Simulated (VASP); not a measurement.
# LuZn (Pm-3m) in VASP: a series of runs

LuZn is run at these levels: r2SCAN; tasks: single point, relaxation of cell and atoms.

All numbers are computed with VASP 6.6.1; they aren't measurements. Logs are shortened: lines on timing, memory, paths and dates and some standing lists are left out, and cuts for length are marked.

## (1) The cell of the first run

The structure is cubic, space group Pm-3m (No. 221). The conventional cell has a = 3.528 Å, b = 3.528 Å, c = 3.528 Å, α = 90.00°, β = 90.00°, γ = 90.00°. Within 4.0 Å of Lu (site symmetry m-3m) lie 8 Zn at 3.05 Å and 6 Lu at 3.53 Å. Zn (site symmetry m-3m) has 8 Lu at 3.05 Å and 6 Zn at 3.53 Å within 4.0 Å.

## (2) Single point, r2SCAN

POSCAR

```
LuZn
1.0
    3.5276036400      0.0000000000      0.0000000000
    0.0000000000      3.5276036400      0.0000000000
    0.0000000000      0.0000000000      3.5276036400
Lu Zn
1 1
Direct
    0.0000000000      0.0000000000      0.0000000000
    0.5000000000      0.5000000000      0.5000000000
```

INCAR.step1

```
SYSTEM = LuZn
PREC = Accurate
ENCUT = 520
ISMEAR = -1
SIGMA = 0.1
LREAL = .FALSE.
LASPH = .TRUE.
NELM = 60
NBANDS = 26
GGA = PE
ALGO = Normal
EDIFF = 1E-4
LWAVE = .TRUE.
LCHARG = .FALSE.
```

INCAR.step2

```
SYSTEM = LuZn
PREC = Accurate
ENCUT = 520
EDIFF = 1E-6
ISMEAR = -1
SIGMA = 0.1
LREAL = .FALSE.
LASPH = .TRUE.
NELM = 60
ALGO = Normal
ISIF = 2
LWAVE = .FALSE.
LCHARG = .FALSE.
METAGGA = R2SCAN
LMIXTAU = .TRUE.
NBANDS = 26
ISTART = 1
```

KPOINTS

```
regular mesh
0
G
  10 10 10
  0 0 0
```

Potentials or basis: VASP PAW PBE potentials, release 64 (Lu, Zn).

Run with:

```
$ cat potpaw_PBE.64/Lu/POTCAR potpaw_PBE.64/Zn/POTCAR > POTCAR
$ cp INCAR.step1 INCAR
$ mpirun -np 1 vasp_std > vasp.out
$ cp INCAR.step2 INCAR
$ mpirun -np 1 vasp_std > vasp.out
```

OUTCAR:

```text
SYSTEM = LuZn
   PREC = Accurate
   ENCUT = 520
   EDIFF = 1E-6
   ISMEAR = -1
   LREAL = .FALSE.
   LASPH = .TRUE.
   NELM = 60
   ISIF = 2
   METAGGA = R2SCAN
   ISTART = 1

 ion  position               nearest neighbor table
   1  0.000  0.000  0.000-   2 3.05   2 3.05   2 3.05   2 3.05   2 3.05   2 3.05   2 3.05   2 3.05

   2  0.500  0.500  0.500-   1 3.05   1 3.05   1 3.05   1 3.05   1 3.05   1 3.05   1 3.05   1 3.05

  LATTYP: Found a simple cubic cell.
 ALAT       =     3.5276036400

  Lattice vectors:

 A1 = (   3.5276036400,   0.0000000000,   0.0000000000)
 A2 = (   0.0000000000,   3.5276036400,   0.0000000000)
 A3 = (   0.0000000000,   0.0000000000,   3.5276036400)

Analysis of symmetry for initial positions (statically):
=====================================================================
 Subroutine PRICEL returns:
 Original cell was already a primitive cell.

 Routine SETGRP: Setting up the symmetry group for a
 simple cubic supercell.

 Subroutine GETGRP returns: Found 48 space group operations
 (whereof 48 operations were pure point group operations)
 out of a pool of 48 trial point group operations.

The static configuration has the point symmetry O_h .

Analysis of symmetry for dynamics (positions and initial velocities):
=====================================================================
 Subroutine PRICEL returns:
 Original cell was already a primitive cell.

 Routine SETGRP: Setting up the symmetry group for a
 simple cubic supercell.

 Subroutine GETGRP returns: Found 48 space group operations
 (whereof 48 operations were pure point group operations)
 out of a pool of 48 trial point group operations.

The dynamic configuration has the point symmetry O_h .

 Subroutine INISYM returns: Found 48 space group operations
 (whereof 48 operations are pure point group operations),
 and found     1 'primitive' translations

----------------------------------------------------------------------------------------

                                     Primitive cell

  volume of cell :      43.8975

  direct lattice vectors                    reciprocal lattice vectors
     3.527603640  0.000000000  0.000000000     0.283478560  0.000000000  0.000000000
     0.000000000  3.527603640  0.000000000     0.000000000  0.283478560  0.000000000
     0.000000000  0.000000000  3.527603640     0.000000000  0.000000000  0.283478560

  length of vectors
     3.527603640  3.527603640  3.527603640     0.283478560  0.283478560  0.283478560

  position of ions in fractional coordinates (direct lattice)
     0.000000000  0.000000000  0.000000000
     0.500000000  0.500000000  0.500000000

  ion indices of the primitive-cell ions
   primitive index   ion index
                 1           1
                 2           2

----------------------------------------------------------------------------------------

 KPOINTS: regular mesh

Automatic generation of k-mesh.
 Grid dimensions read from file:
 generate k-points for:   10   10   10

 Generating k-lattice:

  Cartesian coordinates                     Fractional coordinates (reciprocal lattice)
     0.028347856  0.000000000  0.000000000     0.100000000  0.000000000  0.000000000
     0.000000000  0.028347856  0.000000000     0.000000000  0.100000000  0.000000000
     0.000000000  0.000000000  0.028347856     0.000000000  0.000000000  0.100000000

  Length of vectors
     0.028347856  0.028347856  0.028347856

  Shift w.r.t. Gamma in fractional coordinates (k-lattice)
     0.000000000  0.000000000  0.000000000

 Subroutine IBZKPT returns following result:
 ===========================================

 Found     56 irreducible k-points:

 Following reciprocal coordinates:
            Coordinates               Weight
  0.000000  0.000000  0.000000      1.000000
  0.100000  0.000000  0.000000      6.000000
  0.200000  0.000000  0.000000      6.000000
  0.300000  0.000000  0.000000      6.000000
  0.400000  0.000000  0.000000      6.000000
  0.500000  0.000000  0.000000      3.000000
[... 16 lines left out ...]
  0.200000  0.100000  0.100000     24.000000
  0.300000  0.100000  0.100000     24.000000
 [... further k-points ...]
   k-points           NKPTS =     56   k-points in BZ     NKDIM =     56   number of bands    NBANDS=     26
   number of dos      NEDOS =    301   number of ions     NIONS =      2
   total plane-waves  NPLWV =  21952
   dimension x,y,z NGX =    28 NGY =   28 NGZ =   28
   dimension x,y,z NGXF=    56 NGYF=   56 NGZF=   56
   ions per type =               1   1
   NGX,Y,Z   is equivalent  to a cutoff of  13.20, 13.20, 13.20 a.u.
   NGXF,Y,Z  is equivalent  to a cutoff of  26.39, 26.39, 26.39 a.u.
 SYSTEM =  LuZn
   PREC   = accura    normal or accurate (medium, high low for compatibility)
   ISTART =      1    job   : 0-new  1-cont  2-samecut
   ICHARG =      0    charge: 1-file 2-atom 10-const
   ISPIN  =      1    spin polarized calculation?
   LNONCOLLINEAR =      F non collinear calculations
   LSORBIT =      F    spin-orbit coupling
   LASPH  =      T    aspherical Exc in radial PAW
   ENCUT  =  520.0 eV  38.22 Ry    6.18 a.u.   6.56  6.56  6.56*2*pi/ulx,y,z
   NELM   =     60;   NELMIN=  2; NELMDL=  0     # of ELM steps
   EDIFF  = 0.1E-05   stopping-criterion for ELM
   LREAL  =      F    real-space projection
[... 7 lines left out ...]
   TEBEG  =    0.0;   TEEND  =   0.0 temperature during run
   PSTRESS=    0.0 pullay stress
   NELECT =      37.0000    total number of electrons
   NUPDOWN=      -1.0000    fix difference up-down
   EMIN   =  10.00;   EMAX   =-10.00  energy-range for DOS
   EFERMI =   0.00;   METHOD = LEGACY
   ISMEAR =    -1;   SIGMA  =   0.10  broadening in eV -4-tet -1-fermi 0-gaus
   EFERMI_NEDOS =   21; number of points for ismear=-14 and -15
   IALGO  =     38    algorithm
   IMIX   =      4    mixing-type and parameters
     AMIX     =   0.40;   BMIX     =  1.00
     AMIX_MAG =   1.60;   BMIX_MAG =  1.00
  volume/ion in A,a.u.               =      21.95       148.12
  Fermi-wavevector in a.u.,A,eV,Ry     =   1.546425  2.922320 32.537399  2.391431
  Thomas-Fermi vector in A             =   2.651663
   LORBIT       =      0    0 simple, 1 ext, 2 COOP (PROOUT), +10 PAW based schemes
   METAGGA = R2SCAN    functional components
   LHFCALC =     F    Hartree Fock is set to
   AEXX    =    0.0000 exact exchange contribution
   IVDW    =     0    specifies the selected vdW correction
   LEPSILON=     F    determine dielectric tensor
   LRPA    =     F    only Hartree local field effects (RPA)
 non-spin polarized calculation
  energy-cutoff  :      520.00
  volume of cell :       43.90
 maximum number of plane-waves:      1213
 NGX is ok and might be reduce to    28
   NGX = 13   NGY = 13   NGZ = 13

 number of electron      37.0000035 magnetization

 Free energy of the ion-electron system (eV)
  ---------------------------------------------------
  ext. energy  EPLUGINS =         0.00000000
  ---------------------------------------------------
  free energy    TOTEN  =       -47.73775418 eV

  energy without entropy =      -47.69570745  energy(sigma->0) =      -47.71673081

 E-fermi :   2.4526     XC(G=0): -12.0347

 val. band max:        2.4520467260   @ k =   0.2000   0.2000   0.2000
 cond. band min:       2.5316905323   @ k =   0.3000   0.2000   0.2000
 fundamental gap:      0.0796438063
 Fermi energy:         2.4525845678

 k-point     1 :       0.0000    0.0000    0.0000
  band No.  band energies     occupation
      1     -55.8270      2.00000
      2     -25.7266      2.00000
      3     -25.7266      2.00000
      4     -25.7266      2.00000
      5      -5.7078      2.00000
      6      -5.0120      2.00000
[... 18 lines left out ...]
     25       7.5677      0.00000
     26      11.4387      0.00000

 k-point     2 :       0.1000    0.0000    0.0000
  band No.  band energies     occupation
      1     -55.8262      2.00000
      2     -25.7487      2.00000
      3     -25.7247      2.00000
      4     -25.7247      2.00000
      5      -5.5486      2.00000
      6      -5.0063      2.00000
[... 18 lines left out ...]
     25       8.6180      0.00000
     26      12.0971      0.00000

 k-point     3 :       0.2000    0.0000    0.0000
  band No.  band energies     occupation
      1     -55.8243      2.00000
      2     -25.8059      2.00000
      3     -25.7198      2.00000
      4     -25.7198      2.00000
      5      -5.1102      2.00000
      6      -4.9914      2.00000
[... 18 lines left out ...]
     25       9.8253      0.00000
     26      12.9784      0.00000

 k-point     4 :       0.3000    0.0000    0.0000
  band No.  band energies     occupation
      1     -55.8218      2.00000
      2     -25.8758      2.00000
      3     -25.7137      2.00000
      4     -25.7137      2.00000
      5      -4.9730      2.00000
      6      -4.9179      2.00000
[... 18 lines left out ...]
     25      11.0963      0.00000
     26      12.0185      0.00000

 k-point     5 :       0.4000    0.0000    0.0000
  band No.  band energies     occupation
      1     -55.8199      2.00000
      2     -25.9315      2.00000
      3     -25.7087      2.00000
      4     -25.7087      2.00000
      5      -4.9581      2.00000
      6      -4.8674      2.00000
[... 18 lines left out ...]
     25      12.4429      0.00000
     26      12.4429      0.00000

 k-point     6 :       0.5000    0.0000    0.0000
  band No.  band energies     occupation
      1     -55.8191      2.00000
      2     -25.9527      2.00000
      3     -25.7068      2.00000
      4     -25.7068      2.00000
      5      -4.9525      2.00000
      6      -4.8498      2.00000
[... 427 lines left out ...]
 k-point    21 :       0.5000    0.5000    0.0000
  band No.  band energies     occupation
      1     -55.8115      2.00000
      2     -25.9201      2.00000
      3     -25.9201      2.00000
      4     -25.6864      2.00000
      5      -5.0532      2.00000
      6      -4.9508      2.00000
[... 18 lines left out ...]
     25       9.8019      0.00000
     26      10.5324      0.00000

 k-point    22 :       0.1000    0.1000    0.1000
  band No.  band energies     occupation
      1     -55.8247      2.00000
      2     -25.7472      2.00000
      3     -25.7434      2.00000
      4     -25.7434      2.00000
      5      -5.2484      2.00000
      6      -4.9743      2.00000
[... 18 lines left out ...]
     25       8.8641      0.00000
     26      13.5957      0.00000

 k-point    23 :       0.2000    0.1000    0.1000
  band No.  band energies     occupation
      1     -55.8228      2.00000
      2     -25.8014      2.00000
      3     -25.7404      2.00000
      4     -25.7383      2.00000
      5      -4.9620      2.00000
      6      -4.9589      2.00000
[... 18 lines left out ...]
     25       9.8460      0.00000
     26      13.7895      0.00000

 k-point    24 :       0.3000    0.1000    0.1000
  band No.  band energies     occupation
      1     -55.8204      2.00000
      2     -25.8705      2.00000
      3     -25.7337      2.00000
      4     -25.7319      2.00000
      5      -4.9468      2.00000
      6      -4.8940      2.00000
[... 18 lines left out ...]
     25      11.0402      0.00000
     26      12.8014      0.00000

 [... further k-points ...]
[... 5 lines left out ...]
  --------------------------------------------------------------------------------------
  -------------------------------------------------------------------------------------
  Total       -0.9695691     -0.9695691     -0.9695691     -0.0000000      0.0000000     -0.0000000
  in kB      -35.3875112    -35.3875112    -35.3875112     -0.0000000      0.0000000     -0.0000000
  external PRESSURE =     -35.3875112 kB  Pullay stress =       0.0000000 kB

 VOLUME and BASIS-vectors are now :
 -----------------------------------------------------------------------------
  energy-cutoff  :      520.00
  volume of cell :       43.90
      direct lattice vectors                 reciprocal lattice vectors
     3.527603640  0.000000000  0.000000000     0.283478560  0.000000000  0.000000000
     0.000000000  3.527603640  0.000000000     0.000000000  0.283478560  0.000000000
     0.000000000  0.000000000  3.527603640     0.000000000  0.000000000  0.283478560

 POSITION                                       TOTAL-FORCE (eV/Angst)
 -----------------------------------------------------------------------------------
      0.00000      0.00000      0.00000         0.000000      0.000000      0.000000
      1.76380      1.76380      1.76380         0.000000      0.000000      0.000000
 -----------------------------------------------------------------------------------
    total drift:                               -0.000000      0.000000      0.000000

  FREE ENERGIE OF THE ION-ELECTRON SYSTEM (eV)
  ---------------------------------------------------
  free  energy   TOTEN  =       -47.7377541755 eV

  energy  without entropy=      -47.6957074496  energy(sigma->0) =      -47.71673081
```

Run time: 9.4 min. Hardware: 1 thread of Intel Xeon 8259CL, shared host; peak memory 0.23 GiB.

What came out:

| Item | Value |
| --- | --- |
| Free energy | -47.7378 eV |
| Pressure | -3.5 GPa |
| Band gap on the k mesh | zero (an odd number of electrons rules out a gap without spin polarisation) |

Caveat: the cell stands under tension; the PAW data sets were made with another functional, which shifts forces and pressure a little; spin-orbit coupling is left out, which moves the levels of the heavy elements.

## (3) Relaxation of cell and atoms, r2SCAN

This run uses another cell than the first one, of 21.27 Å³/atom.

POSCAR

```
LuZn
1.0
    3.4910000000      0.0000000000      0.0000000000
    0.0000000000      3.4910000000      0.0000000000
    0.0000000000      0.0000000000      3.4910000000
Lu Zn
1 1
Direct
    0.0000000000      0.0000000000      0.0000000000
    0.5000000000      0.5000000000      0.5000000000
```

INCAR.step1

```
SYSTEM = LuZn
PREC = Accurate
ENCUT = 600
ISMEAR = -1
SIGMA = 0.1
LREAL = .FALSE.
LASPH = .TRUE.
NELM = 80
GGA = PE
ALGO = Normal
EDIFF = 1E-4
LWAVE = .TRUE.
LCHARG = .FALSE.
```

INCAR.step2

```
SYSTEM = LuZn
PREC = Accurate
ENCUT = 600
EDIFF = 1E-7
ISMEAR = -1
SIGMA = 0.1
LREAL = .FALSE.
LASPH = .TRUE.
NELM = 80
ALGO = Normal
ISIF = 3
LWAVE = .FALSE.
LCHARG = .FALSE.
METAGGA = R2SCAN
LMIXTAU = .TRUE.
IBRION = 2
NSW = 80
EDIFFG = -0.01
ISTART = 1
```

KPOINTS

```
Automatic mesh
0
G
  9 9 9
  0 0 0
```

Potentials or basis: VASP PAW PBE potentials, release 64 (Lu, Zn).

Run with:

```
$ cat potpaw_PBE.64/Lu/POTCAR potpaw_PBE.64/Zn/POTCAR > POTCAR
$ cp INCAR.step1 INCAR
$ mpirun -np 1 vasp_std > vasp.out
$ cp INCAR.step2 INCAR
$ mpirun -np 1 vasp_std > vasp.out
```

Run time: 24 min. Hardware: 1 thread of Intel Xeon 8259CL, shared host; peak memory 0.21 GiB.

Results (log left out):

| Item | Value |
| --- | --- |
| Free energy | -47.7632 eV |
| Relaxed volume | 20.86 Å³/atom |
| Relaxed cell | a = 3.468 Å, b = 3.468 Å, c = 3.468 Å, α = 90.00°, β = 90.00°, γ = 90.00° |
| Space group after relaxing (to 0.1 Å) | Pm-3m (No. 221) |
| Energy gained by relaxing | 1.7 meV/atom |
| Ionic steps | 4 |
| Pressure after relaxing | 0.0 GPa |
| Band gap on the k mesh | zero (an odd number of electrons rules out a gap without spin polarisation) |

The path:
| step | energy change (eV) | largest force (eV/Å) | pressure (GPa) | volume (Å³) |
| --- | --- | --- | --- | --- |
| 1 | 0.0000 | 0.0000 | -1.42 | 42.55 |
| 2 | -0.0026 | 0.0000 | 0.57 | 41.39 |
| 3 | -0.0033 | 0.0000 | -0.10 | 41.77 |
| 4 | -0.0033 | 0.0000 | 0.00 | 41.72 |

Final structure:
```
Lu Zn
1.0
     3.46818    0.00000    0.00000
     0.00000    3.46818    0.00000
     0.00000    0.00000    3.46818
Lu Zn
1 1
Direct
  0.00000 0.00000 0.00000
  0.50000 0.50000 0.50000
```

Levels at points of the mesh, in eV from the Fermi level:
| k point | band 17 | band 18 | band 19 | band 20 | band 21 | band 22 |
| --- | --- | --- | --- | --- | --- | --- |
| (0.00, 0.00, 0.00) | -5.31 | 0.24 | 0.24 | 5.16 | 5.16 | 5.16 |

Caveat: the PAW data sets were made with another functional, which shifts forces and pressure a little; spin-orbit coupling is left out, which moves the levels of the heavy elements.
